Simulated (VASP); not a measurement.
# YTlO2 (R-3m) in VASP: further runs

The runs below take YTlO2 through single point, with PBEsol.

Everything below comes from runs of VASP 6.6.1. Logs are shortened: lines on timing, memory, paths and dates and some standing lists are left out, and cuts for length are marked.

## Step 1: The cell of the first run

Symmetry: R-3m, No. 166, trigonal system. The conventional cell has a = 3.512 Å, b = 3.512 Å, c = 21.696 Å, α = 90.00°, β = 90.00°, γ = 120.00°. Y (site symmetry -3m) has 6 O at 2.38 Å within 3.1 Å. Within 4.2 Å of Tl (site symmetry -3m) lie 6 O at 3.12 Å and 6 Tl at 3.51 Å and 6 Y at 4.15 Å. Within 3.3 Å of O (site symmetry 3m) lie 3 Y at 2.38 Å and 3 Tl at 3.12 Å and 3 O at 3.22 Å.

## Step 2: Single point, PBEsol (strain +0.1125 x Voigt [0, 0, 1, 0, 0, 0])

The input, INCAR:

```
SYSTEM = YTlO2
PREC = Accurate ; ENCUT = 600
EDIFF = 1E-6 ; ISMEAR = 0
SIGMA = 0.05 ; LREAL = .FALSE.
LASPH = .TRUE. ; NELM = 120
ALGO = Normal ; ISIF = 2
LWAVE = .FALSE. ; LCHARG = .TRUE.
GGA = PS ; LELF = .TRUE.
LVHAR = .TRUE. ; NBANDS = 26
GGA_COMPAT = .FALSE.
```

The input, KPOINTS:

```
Automatic mesh
0
G
  9 9 9
  0 0 0
```

The input, POSCAR:

```
YTlO2
1.0
    1.7562310296      1.0139604577      7.2318788817
   -1.7562310296      1.0139604577      7.2318788817
    0.0000000000     -2.0279209154      7.2318788817
Y Tl O
1 1 2
Direct
    0.5000000000      0.5000000000      0.5000000000
    0.0000000000      0.0000000000      0.0000000000
    0.7756830000      0.7756830000      0.7756830000
    0.2243170000      0.2243170000      0.2243170000
```

Potentials or basis: VASP PAW PBE potentials, release 64 (Y_sv, Tl_d, O).

The run is started by

```sh
$ cat potpaw_PBE.64/Y_sv/POTCAR potpaw_PBE.64/Tl_d/POTCAR potpaw_PBE.64/O/POTCAR > POTCAR
$ mpirun -np 1 vasp_std > vasp.out
```

OUTCAR:

```text
SYSTEM = YTlO2
   PREC = Accurate
   ENCUT = 600
   EDIFF = 1E-6
   ISMEAR = 0
   LREAL = .FALSE.
   LASPH = .TRUE.
   NELM = 120
   ISIF = 2
   GGA = PS

 ion  position               nearest neighbor table
   1  0.500  0.500  0.500-   4 2.38   4 2.38   3 2.38   3 2.38   4 2.38   3 2.38   2 4.15   2 4.15
                             2 4.15   2 4.15   2 4.15   2 4.15
   2  0.000  0.000  0.000-   1 4.15   1 4.15   1 4.15   1 4.15   1 4.15   1 4.15
   3  0.776  0.776  0.776-   1 2.38   1 2.38   1 2.38
   4  0.224  0.224  0.224-   1 2.38   1 2.38   1 2.38

  LATTYP: Found a trigonal (rhomboedric) cell.
 ALAT       =     7.5108278771
 COS(alpha) =     0.8906502816

  Lattice vectors:

 A1 = (   1.7562310296,   1.0139604577,   7.2318788817)
 A2 = (  -1.7562310296,   1.0139604577,   7.2318788817)
 A3 = (   0.0000000000,  -2.0279209154,   7.2318788817)

Analysis of symmetry for initial positions (statically):
=====================================================================
 Subroutine PRICEL returns:
 Original cell was already a primitive cell.

 Routine SETGRP: Setting up the symmetry group for a
 trigonal (rhombohedral) supercell.

 Subroutine GETGRP returns: Found 12 space group operations
 (whereof 12 operations were pure point group operations)
 out of a pool of 12 trial point group operations.

The static configuration has the point symmetry D_3d.

Analysis of symmetry for dynamics (positions and initial velocities):
=====================================================================
 Subroutine PRICEL returns:
 Original cell was already a primitive cell.

 Routine SETGRP: Setting up the symmetry group for a
 trigonal (rhombohedral) supercell.

 Subroutine GETGRP returns: Found 12 space group operations
 (whereof 12 operations were pure point group operations)
 out of a pool of 12 trial point group operations.

The dynamic configuration has the point symmetry D_3d.

 Subroutine INISYM returns: Found 12 space group operations
 (whereof 12 operations are pure point group operations),
 and found     1 'primitive' translations

----------------------------------------------------------------------------------------

                                     Primitive cell

  volume of cell :      77.2690

  direct lattice vectors                    reciprocal lattice vectors
     1.756231030  1.013960458  7.231878882     0.284700584  0.164371959  0.046092217
    -1.756231030  1.013960458  7.231878882    -0.284700584  0.164371959  0.046092217
     0.000000000 -2.027920915  7.231878882     0.000000000 -0.328743918  0.046092217

  length of vectors
     7.510827877  7.510827877  7.510827877     0.331959419  0.331959419  0.331959419

  position of ions in fractional coordinates (direct lattice)
     0.500000000  0.500000000  0.500000000
     0.000000000  0.000000000  0.000000000
     0.775683000  0.775683000  0.775683000
     0.224317000  0.224317000  0.224317000

  ion indices of the primitive-cell ions
   primitive index   ion index
                 1           1
                 2           2
                 3           3
                 4           4

----------------------------------------------------------------------------------------

 KPOINTS: Automatic mesh

Automatic generation of k-mesh.
 Grid dimensions read from file:
 generate k-points for:    9    9    9

 Generating k-lattice:

  Cartesian coordinates                     Fractional coordinates (reciprocal lattice)
     0.031633398  0.018263551  0.005121357     0.111111111  0.000000000  0.000000000
    -0.031633398  0.018263551  0.005121357     0.000000000  0.111111111  0.000000000
     0.000000000 -0.036527102  0.005121357     0.000000000  0.000000000  0.111111111

  Length of vectors
     0.036884380  0.036884380  0.036884380

  Shift w.r.t. Gamma in fractional coordinates (k-lattice)
     0.000000000  0.000000000  0.000000000

 Subroutine IBZKPT returns following result:
 ===========================================

 Found     85 irreducible k-points:

 Following reciprocal coordinates:
            Coordinates               Weight
  0.000000  0.000000  0.000000      1.000000
  0.111111 -0.000000  0.000000      6.000000
  0.222222  0.000000  0.000000      6.000000
  0.333333 -0.000000 -0.000000      6.000000
  0.444444  0.000000  0.000000      6.000000
  0.111111  0.111111  0.000000      6.000000
[... 16 lines left out ...]
 -0.333333  0.333333  0.000000      6.000000
  0.444444  0.444444  0.000000      6.000000
 [... further k-points ...]
   k-points           NKPTS =     85   k-points in BZ     NKDIM =     85   number of bands    NBANDS=     26
   number of dos      NEDOS =    301   number of ions     NIONS =      4
   total plane-waves  NPLWV = 216000
   dimension x,y,z NGX =    60 NGY =   60 NGZ =   60
   dimension x,y,z NGXF=   120 NGYF=  120 NGZF=  120
   ions per type =               1   1   2
   NGX,Y,Z   is equivalent  to a cutoff of  13.28, 13.28, 13.28 a.u.
   NGXF,Y,Z  is equivalent  to a cutoff of  26.56, 26.56, 26.56 a.u.
 SYSTEM =  YTlO2
   PREC   = accura    normal or accurate (medium, high low for compatibility)
   ISTART =      0    job   : 0-new  1-cont  2-samecut
   ICHARG =      2    charge: 1-file 2-atom 10-const
   ISPIN  =      1    spin polarized calculation?
   LNONCOLLINEAR =      F non collinear calculations
   LSORBIT =      F    spin-orbit coupling
   LASPH  =      T    aspherical Exc in radial PAW
   ENCUT  =  600.0 eV  44.10 Ry    6.64 a.u.  15.00 15.00 15.00*2*pi/ulx,y,z
   NELM   =    120;   NELMIN=  2; NELMDL= -5     # of ELM steps
   EDIFF  = 0.1E-05   stopping-criterion for ELM
   LREAL  =      F    real-space projection
   EDIFFG = 0.1E-04   stopping-criterion for IOM
   NSW    =      0    number of steps for IOM
   IBRION =     -1    ionic relax: 0-MD 1-quasi-New 2-CG
   NFREE  =      0    steps in history (QN), initial steepest desc. (CG)
   ISIF   =      2    stress and relaxation
   ISYM   =      2    0-nonsym 1-usesym 2-fastsym
   POTIM  = 0.5000    time-step for ionic-motion
   TEBEG  =    0.0;   TEEND  =   0.0 temperature during run
   PSTRESS=    0.0 pullay stress
   NELECT =      36.0000    total number of electrons
   NUPDOWN=      -1.0000    fix difference up-down
   EMIN   =  10.00;   EMAX   =-10.00  energy-range for DOS
   EFERMI =   0.00;   METHOD = LEGACY
   ISMEAR =     0;   SIGMA  =   0.05  broadening in eV -4-tet -1-fermi 0-gaus
   EFERMI_NEDOS =   21; number of points for ismear=-14 and -15
   IALGO  =     38    algorithm
   IMIX   =      4    mixing-type and parameters
     AMIX     =   0.40;   BMIX     =  1.00
     AMIX_MAG =   1.60;   BMIX_MAG =  1.00
  volume/ion in A,a.u.               =      19.32       130.36
  Fermi-wavevector in a.u.,A,eV,Ry     =   1.269134  2.398315 21.914902  1.610700
  Thomas-Fermi vector in A             =   2.402191
   LORBIT       =      0    0 simple, 1 ext, 2 COOP (PROOUT), +10 PAW based schemes
   GGA     = PS    functional components
   LHFCALC =     F    Hartree Fock is set to
   AEXX    =    0.0000 exact exchange contribution
   IVDW    =     0    specifies the selected vdW correction
   LEPSILON=     F    determine dielectric tensor
   LRPA    =     F    only Hartree local field effects (RPA)
 non-spin polarized calculation
 Gauss-broadening in eV      SIGMA  =   0.05
  energy-cutoff  :      600.00
  volume of cell :       77.27
 maximum number of plane-waves:      2598
   NGX = 29   NGY = 29   NGZ = 29

 number of electron      36.0000001 magnetization

 Free energy of the ion-electron system (eV)
  ---------------------------------------------------
  ext. energy  EPLUGINS =         0.00000000
  ---------------------------------------------------
  free energy    TOTEN  =       -28.89669489 eV

  energy without entropy =      -28.89669489  energy(sigma->0) =      -28.89669489

 E-fermi :   2.5153     XC(G=0): -10.0466

 val. band max:        2.2839614593   @ k =  -0.4444   0.4444   0.4444
 cond. band min:       3.5027490652   @ k =  -0.4444   0.4444   0.0000
 fundamental gap:      1.2187876058
 Fermi energy:         2.5152603197

 k-point     1 :       0.0000    0.0000    0.0000
  band No.  band energies     occupation
      1     -37.8685      2.00000
      2     -18.2047      2.00000
      3     -17.6156      2.00000
      4     -17.6156      2.00000
      5     -13.3029      2.00000
      6     -12.4286      2.00000
[... 18 lines left out ...]
     25      10.8723      0.00000
     26      12.0548      0.00000

 k-point     2 :       0.1111   -0.0000    0.0000
  band No.  band energies     occupation
      1     -37.8606      2.00000
      2     -18.1694      2.00000
      3     -17.7405      2.00000
      4     -17.6330      2.00000
      5     -13.1788      2.00000
      6     -12.4926      2.00000
[... 18 lines left out ...]
     25      10.9121      0.00000
     26      11.0714      0.00000

 k-point     3 :       0.2222    0.0000    0.0000
  band No.  band energies     occupation
      1     -37.8407      2.00000
      2     -18.1000      2.00000
      3     -18.0055      2.00000
      4     -17.6764      2.00000
      5     -12.9313      2.00000
      6     -12.6162      2.00000
[... 18 lines left out ...]
     25      10.7284      0.00000
     26      11.2713      0.00000

 k-point     4 :       0.3333   -0.0000   -0.0000
  band No.  band energies     occupation
      1     -37.8178      2.00000
      2     -18.3373      2.00000
      3     -17.9480      2.00000
      4     -17.7252      2.00000
      5     -12.9559      2.00000
      6     -12.4897      2.00000
[... 18 lines left out ...]
     25      10.1092      0.00000
     26      11.4727      0.00000

 k-point     5 :       0.4444    0.0000    0.0000
  band No.  band energies     occupation
      1     -37.8028      2.00000
      2     -18.5126      2.00000
      3     -17.8701      2.00000
      4     -17.7566      2.00000
      5     -13.0729      2.00000
      6     -12.3249      2.00000
[... 18 lines left out ...]
     25      10.5606      0.00000
     26      11.0381      0.00000

 k-point     6 :       0.1111    0.1111    0.0000
  band No.  band energies     occupation
      1     -37.8606      2.00000
      2     -18.1695      2.00000
      3     -17.7405      2.00000
      4     -17.6330      2.00000
      5     -13.1777      2.00000
      6     -12.4939      2.00000
[... 427 lines left out ...]
 k-point    21 :       0.4444    0.3333    0.0000
  band No.  band energies     occupation
      1     -37.8064      2.00000
      2     -18.4171      2.00000
      3     -17.9053      2.00000
      4     -17.8041      2.00000
      5     -12.9617      2.00000
      6     -12.4311      2.00000
[... 18 lines left out ...]
     25      10.8842      0.00000
     26      11.3161      0.00000

 k-point    22 :      -0.4444    0.3333   -0.0000
  band No.  band energies     occupation
      1     -37.7963      2.00000
      2     -18.3820      2.00000
      3     -18.0198      2.00000
      4     -17.8435      2.00000
      5     -12.8375      2.00000
      6     -12.4965      2.00000
[... 18 lines left out ...]
     25      10.8562      0.00000
     26      11.3496      0.00000

 k-point    23 :      -0.3333    0.3333    0.0000
  band No.  band energies     occupation
      1     -37.7923      2.00000
      2     -18.2321      2.00000
      3     -18.2321      2.00000
      4     -17.8317      2.00000
      5     -12.6542      2.00000
      6     -12.6541      2.00000
[... 18 lines left out ...]
     25      11.0522      0.00000
     26      11.0553      0.00000

 k-point    24 :       0.4444    0.4444    0.0000
  band No.  band energies     occupation
      1     -37.8028      2.00000
      2     -18.5124      2.00000
      3     -17.8700      2.00000
      4     -17.7566      2.00000
      5     -13.0812      2.00000
      6     -12.3141      2.00000
[... 18 lines left out ...]
     25      10.5474      0.00000
     26      11.5997      0.00000

 [... further k-points ...]

------------------------ aborting loop because EDIFF is reached ----------------------------------------

  FORCE on cell =-STRESS in cart. coord.  units (eV):
  Direction    XX          YY          ZZ          XY          YZ          ZX
  --------------------------------------------------------------------------------------
  -------------------------------------------------------------------------------------
  Total       -3.9422507     -3.9422507     -8.5616013      0.0000000      0.0000000      0.0000000
  in kB      -81.7428466    -81.7428466   -177.5254093      0.0000000      0.0000000      0.0000000
  external PRESSURE =    -113.6703675 kB  Pullay stress =       0.0000000 kB

 VOLUME and BASIS-vectors are now :
 -----------------------------------------------------------------------------
  energy-cutoff  :      600.00
  volume of cell :       77.27
      direct lattice vectors                 reciprocal lattice vectors
     1.756231030  1.013960458  7.231878882     0.284700584  0.164371959  0.046092217
    -1.756231030  1.013960458  7.231878882    -0.284700584  0.164371959  0.046092217
     0.000000000 -2.027920915  7.231878882     0.000000000 -0.328743918  0.046092217

 POSITION                                       TOTAL-FORCE (eV/Angst)
 -----------------------------------------------------------------------------------
      0.00000      0.00000     10.84782         0.000000      0.000000      0.000000
      0.00000      0.00000      0.00000        -0.000000      0.000000      0.000000
      0.00000      0.00000     16.82894        -0.000000      0.000000      1.021473
      0.00000      0.00000      4.86670        -0.000000     -0.000000     -1.021473
 -----------------------------------------------------------------------------------
    total drift:                               -0.000000     -0.000000      0.000000

  FREE ENERGIE OF THE ION-ELECTRON SYSTEM (eV)
  ---------------------------------------------------
  free  energy   TOTEN  =       -28.8966948934 eV

  energy  without entropy=      -28.8966948934  energy(sigma->0) =      -28.89669489
```

Wall time 7.9 min (1 thread of Intel Xeon Platinum 8559C (Emerald Rapids), shared host); peak memory 0.67 GiB.

Results:

```yaml
Free_energy: -28.8967 eV
Pressure: -11.4 GPa
Largest_force: 1.021 eV/Å
Band_gap_on_the_k_mesh: 1.22 eV (least direct gap 1.50 eV)
```

Forces in eV/Å, atoms in the order of the input:
```
Y    0.000  0.000  0.000
Tl   0.000  0.000  0.000
O    0.000  0.000  1.021
O    0.000  0.000 -1.021
```

Levels at points of the mesh, in eV from the valence-band top:
```tsv
k point	band 16	band 17	band 18	band 19	band 20	band 21
(0.00, 0.00, 0.00)	-1.39	-0.23	-0.23	3.83	5.62	5.65
```

Caveat: the cell differs from its parent crystal (strain +0.1125 x Voigt [0, 0, 1, 0, 0, 0]); the cell stands under tension; the PAW data sets were made with another functional, which shifts forces and pressure a little; spin-orbit coupling is left out, which moves the levels of the heavy elements; an odd mesh through Γ misses points on the zone boundary, where band edges can lie.

(Part 1 of 2 ends here.)
